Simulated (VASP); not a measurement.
# GaIr (Pm-3m) in VASP: notebook

The runs below take GaIr through single point, relaxation of cell and atoms, with r2SCAN.

Everything below comes from runs of VASP 6.6.1. Logs are shortened: lines on timing, memory, paths and dates and some standing lists are left out, and cuts for length are marked.

## 1. The cell of the first run

Symmetry: Pm-3m, No. 221, cubic system. Conventional cell: a = 3.056 Å, b = 3.056 Å, c = 3.056 Å, α = 90.00°, β = 90.00°, γ = 90.00°. Ga (site symmetry m-3m) has 8 Ir at 2.65 Å and 6 Ga at 3.06 Å within 3.5 Å. Ir (site symmetry m-3m) has 8 Ga at 2.65 Å and 6 Ir at 3.06 Å within 3.5 Å.

## 2. Single point, r2SCAN (14.27 Å³/atom)

The input, POSCAR:

```
GaIr
1.0
    3.0561069568      0.0000000000      0.0000000000
    0.0000000000      3.0561069568      0.0000000000
    0.0000000000      0.0000000000      3.0561069568
Ga Ir
1 1
Direct
    0.0000000000      0.0000000000      0.0000000000
    0.5000000000      0.5000000000      0.5000000000
```

The input, INCAR.step1:

```
SYSTEM = GaIr
PREC     = Accurate       ! precision mode
ENCUT    = 520            ! plane-wave cutoff, eV
ISMEAR   = 0              ! smearing method
SIGMA    = 0.1            ! smearing width, eV
LREAL    = .FALSE.        ! projectors in reciprocal space
LASPH    = .TRUE.         ! aspherical terms in the spheres
NELM     = 100            ! most SCF steps
NBANDS   = 18             ! bands
GGA      = PE             ! functional
ALGO     = Normal         ! electronic algorithm
EDIFF    = 1E-4           ! SCF threshold, eV
LWAVE    = .TRUE.         ! write WAVECAR
LCHARG   = .FALSE.        ! write CHGCAR
```

The input, INCAR.step2:

```
SYSTEM = GaIr
PREC     = Accurate       ! precision mode
ENCUT    = 520            ! plane-wave cutoff, eV
EDIFF    = 1E-6           ! SCF threshold, eV
ISMEAR   = 0              ! smearing method
SIGMA    = 0.1            ! smearing width, eV
LREAL    = .FALSE.        ! projectors in reciprocal space
LASPH    = .TRUE.         ! aspherical terms in the spheres
NELM     = 100            ! most SCF steps
ALGO     = Normal         ! electronic algorithm
ISIF     = 2              ! what is computed and relaxed
LWAVE    = .FALSE.        ! write WAVECAR
LCHARG   = .FALSE.        ! write CHGCAR
METAGGA  = R2SCAN         ! meta-GGA
LMIXTAU  = .TRUE.       
NBANDS   = 18             ! bands
ISTART   = 1
```

The input, KPOINTS:

```
regular mesh
0
G
  14 14 14
  0 0 0
```

Potentials or basis: VASP PAW PBE potentials, release 64 (Ga_d, Ir).

The run is started by

```sh
$ cat potpaw_PBE.64/Ga_d/POTCAR potpaw_PBE.64/Ir/POTCAR > POTCAR
$ cp INCAR.step1 INCAR
$ mpirun -np 1 vasp_std > vasp.out
$ cp INCAR.step2 INCAR
$ mpirun -np 1 vasp_std > vasp.out
```

OUTCAR:

```text
SYSTEM = GaIr
   PREC = Accurate
   ENCUT = 520
   EDIFF = 1E-6
   ISMEAR = 0
   LREAL = .FALSE.
   LASPH = .TRUE.
   NELM = 100
   ISIF = 2
   METAGGA = R2SCAN
   ISTART = 1

 ion  position               nearest neighbor table
   1  0.000  0.000  0.000-   2 2.65   2 2.65   2 2.65   2 2.65   2 2.65   2 2.65   2 2.65   2 2.65

   2  0.500  0.500  0.500-   1 2.65   1 2.65   1 2.65   1 2.65   1 2.65   1 2.65   1 2.65   1 2.65

  LATTYP: Found a simple cubic cell.
 ALAT       =     3.0561069568

  Lattice vectors:

 A1 = (   3.0561069568,   0.0000000000,   0.0000000000)
 A2 = (   0.0000000000,   3.0561069568,   0.0000000000)
 A3 = (   0.0000000000,   0.0000000000,   3.0561069568)

Analysis of symmetry for initial positions (statically):
=====================================================================
 Subroutine PRICEL returns:
 Original cell was already a primitive cell.

 Routine SETGRP: Setting up the symmetry group for a
 simple cubic supercell.

 Subroutine GETGRP returns: Found 48 space group operations
 (whereof 48 operations were pure point group operations)
 out of a pool of 48 trial point group operations.

The static configuration has the point symmetry O_h .

Analysis of symmetry for dynamics (positions and initial velocities):
=====================================================================
 Subroutine PRICEL returns:
 Original cell was already a primitive cell.

 Routine SETGRP: Setting up the symmetry group for a
 simple cubic supercell.

 Subroutine GETGRP returns: Found 48 space group operations
 (whereof 48 operations were pure point group operations)
 out of a pool of 48 trial point group operations.

The dynamic configuration has the point symmetry O_h .

 Subroutine INISYM returns: Found 48 space group operations
 (whereof 48 operations are pure point group operations),
 and found     1 'primitive' translations

----------------------------------------------------------------------------------------

                                     Primitive cell

  volume of cell :      28.5434

  direct lattice vectors                    reciprocal lattice vectors
     3.056106957  0.000000000  0.000000000     0.327213679  0.000000000  0.000000000
     0.000000000  3.056106957  0.000000000     0.000000000  0.327213679  0.000000000
     0.000000000  0.000000000  3.056106957     0.000000000  0.000000000  0.327213679

  length of vectors
     3.056106957  3.056106957  3.056106957     0.327213679  0.327213679  0.327213679

[... 79 lines left out ...]
   NELM   =    100;   NELMIN=  2; NELMDL=  0     # of ELM steps
   EDIFF  = 0.1E-05   stopping-criterion for ELM
   LREAL  =      F    real-space projection
   EDIFFG = 0.1E-04   stopping-criterion for IOM
   NSW    =      0    number of steps for IOM
   IBRION =     -1    ionic relax: 0-MD 1-quasi-New 2-CG
   NFREE  =      0    steps in history (QN), initial steepest desc. (CG)
   ISIF   =      2    stress and relaxation
   ISYM   =      2    0-nonsym 1-usesym 2-fastsym
   POTIM  = 0.5000    time-step for ionic-motion
   TEBEG  =    0.0;   TEEND  =   0.0 temperature during run
   PSTRESS=    0.0 pullay stress
   NELECT =      22.0000    total number of electrons
   NUPDOWN=      -1.0000    fix difference up-down
   EMIN   =  10.00;   EMAX   =-10.00  energy-range for DOS
   EFERMI =   0.00;   METHOD = LEGACY
   ISMEAR =     0;   SIGMA  =   0.10  broadening in eV -4-tet -1-fermi 0-gaus
   EFERMI_NEDOS =   21; number of points for ismear=-14 and -15
   IALGO  =     38    algorithm
   IMIX   =      4    mixing-type and parameters
     AMIX     =   0.40;   BMIX     =  1.00
     AMIX_MAG =   1.60;   BMIX_MAG =  1.00
  volume/ion in A,a.u.               =      14.27        96.31
  Fermi-wavevector in a.u.,A,eV,Ry     =   1.500999  2.836478 30.653914  2.252999
  Thomas-Fermi vector in A             =   2.612427
   LORBIT       =      0    0 simple, 1 ext, 2 COOP (PROOUT), +10 PAW based schemes
   METAGGA = R2SCAN    functional components
   LHFCALC =     F    Hartree Fock is set to
   AEXX    =    0.0000 exact exchange contribution
   IVDW    =     0    specifies the selected vdW correction
   LEPSILON=     F    determine dielectric tensor
   LRPA    =     F    only Hartree local field effects (RPA)
 non-spin polarized calculation
 Gauss-broadening in eV      SIGMA  =   0.10
  energy-cutoff  :      520.00
  volume of cell :       28.54
 maximum number of plane-waves:       804
 NGX is ok and might be reduce to    24
   NGX = 11   NGY = 11   NGZ = 11

 number of electron      22.0000016 magnetization

 Free energy of the ion-electron system (eV)
  ---------------------------------------------------
  ext. energy  EPLUGINS =         0.00000000
  ---------------------------------------------------
  free energy    TOTEN  =       -64.69640139 eV

  energy without entropy =      -64.69415008  energy(sigma->0) =      -64.69527573

 E-fermi :   9.3238     XC(G=0): -14.6131

 val. band max:        9.3184106680   @ k =   0.4286   0.4286   0.0000
 cond. band min:       9.3749140111   @ k =   0.5000   0.3571   0.0000
 fundamental gap:      0.0565033431
 Fermi energy:         9.3238092145

 k-point     1 :       0.0000    0.0000    0.0000
  band No.  band energies     occupation
      1      -6.7963      2.00000
      2      -6.7963      2.00000
      3      -6.5657      2.00000
      4      -6.5657      2.00000
      5      -6.5657      2.00000
      6      -3.7862      2.00000
[... 481 lines left out ...]
      5      -6.5703      2.00000
      6      -0.5992      2.00000
[... 10 lines left out ...]
     17      24.2196      0.00000
     18      25.0687      0.00000

 [... further k-points ...]

------------------------ aborting loop because EDIFF is reached ----------------------------------------

  FORCE on cell =-STRESS in cart. coord.  units (eV):
  Direction    XX          YY          ZZ          XY          YZ          ZX
  --------------------------------------------------------------------------------------
  -------------------------------------------------------------------------------------
  Total       -1.0478837     -1.0478837     -1.0478837     -0.0000000     -0.0000000      0.0000000
  in kB      -58.8190493    -58.8190493    -58.8190493     -0.0000000     -0.0000000      0.0000000
  external PRESSURE =     -58.8190493 kB  Pullay stress =       0.0000000 kB

 VOLUME and BASIS-vectors are now :
 -----------------------------------------------------------------------------
  energy-cutoff  :      520.00
  volume of cell :       28.54
      direct lattice vectors                 reciprocal lattice vectors
     3.056106957  0.000000000  0.000000000     0.327213679  0.000000000  0.000000000
     0.000000000  3.056106957  0.000000000     0.000000000  0.327213679  0.000000000
     0.000000000  0.000000000  3.056106957     0.000000000  0.000000000  0.327213679

 POSITION                                       TOTAL-FORCE (eV/Angst)
 -----------------------------------------------------------------------------------
      0.00000      0.00000      0.00000         0.000000      0.000000      0.000000
      1.52805      1.52805      1.52805         0.000000      0.000000      0.000000
 -----------------------------------------------------------------------------------
    total drift:                                0.000000      0.000000     -0.000000

  FREE ENERGIE OF THE ION-ELECTRON SYSTEM (eV)
  ---------------------------------------------------
  free  energy   TOTEN  =       -64.6964013875 eV

  energy  without entropy=      -64.6941500814  energy(sigma->0) =      -64.69527573
```

OUTCAR.step1:

```text
SYSTEM = GaIr
   PREC = Accurate
   ENCUT = 520
   ISMEAR = 0
   LREAL = .FALSE.
   LASPH = .TRUE.
[... 727 lines left out ...]
      0.00000      0.00000      0.00000         0.000000      0.000000      0.000000
      1.52805      1.52805      1.52805         0.000000      0.000000      0.000000
 -----------------------------------------------------------------------------------
    total drift:                                0.000000      0.000000     -0.000000

  FREE ENERGIE OF THE ION-ELECTRON SYSTEM (eV)
  ---------------------------------------------------
  free  energy   TOTEN  =       -12.5050703693 eV

  energy  without entropy=      -12.5025062983  energy(sigma->0) =      -12.50378833
```

Run time: 1.9 min. Hardware: 1 thread of AMD EPYC 9R45 (Zen 5), shared host; peak memory 0.17 GiB.

What came out:

```yaml
Free_energy: -64.6964 eV
Pressure: -5.9 GPa
Band_gap_on_the_k_mesh: zero (bands 11 and 12 overlap by 0.75 eV)
```

Caveat: the cell stands under tension; the PAW data sets were made with another functional, which shifts forces and pressure a little; spin-orbit coupling is left out, which moves the levels of the heavy elements.

[end of part 1 of 2]

The gap in the log of VASP goes by the Fermi energy; the results here count the filled bands.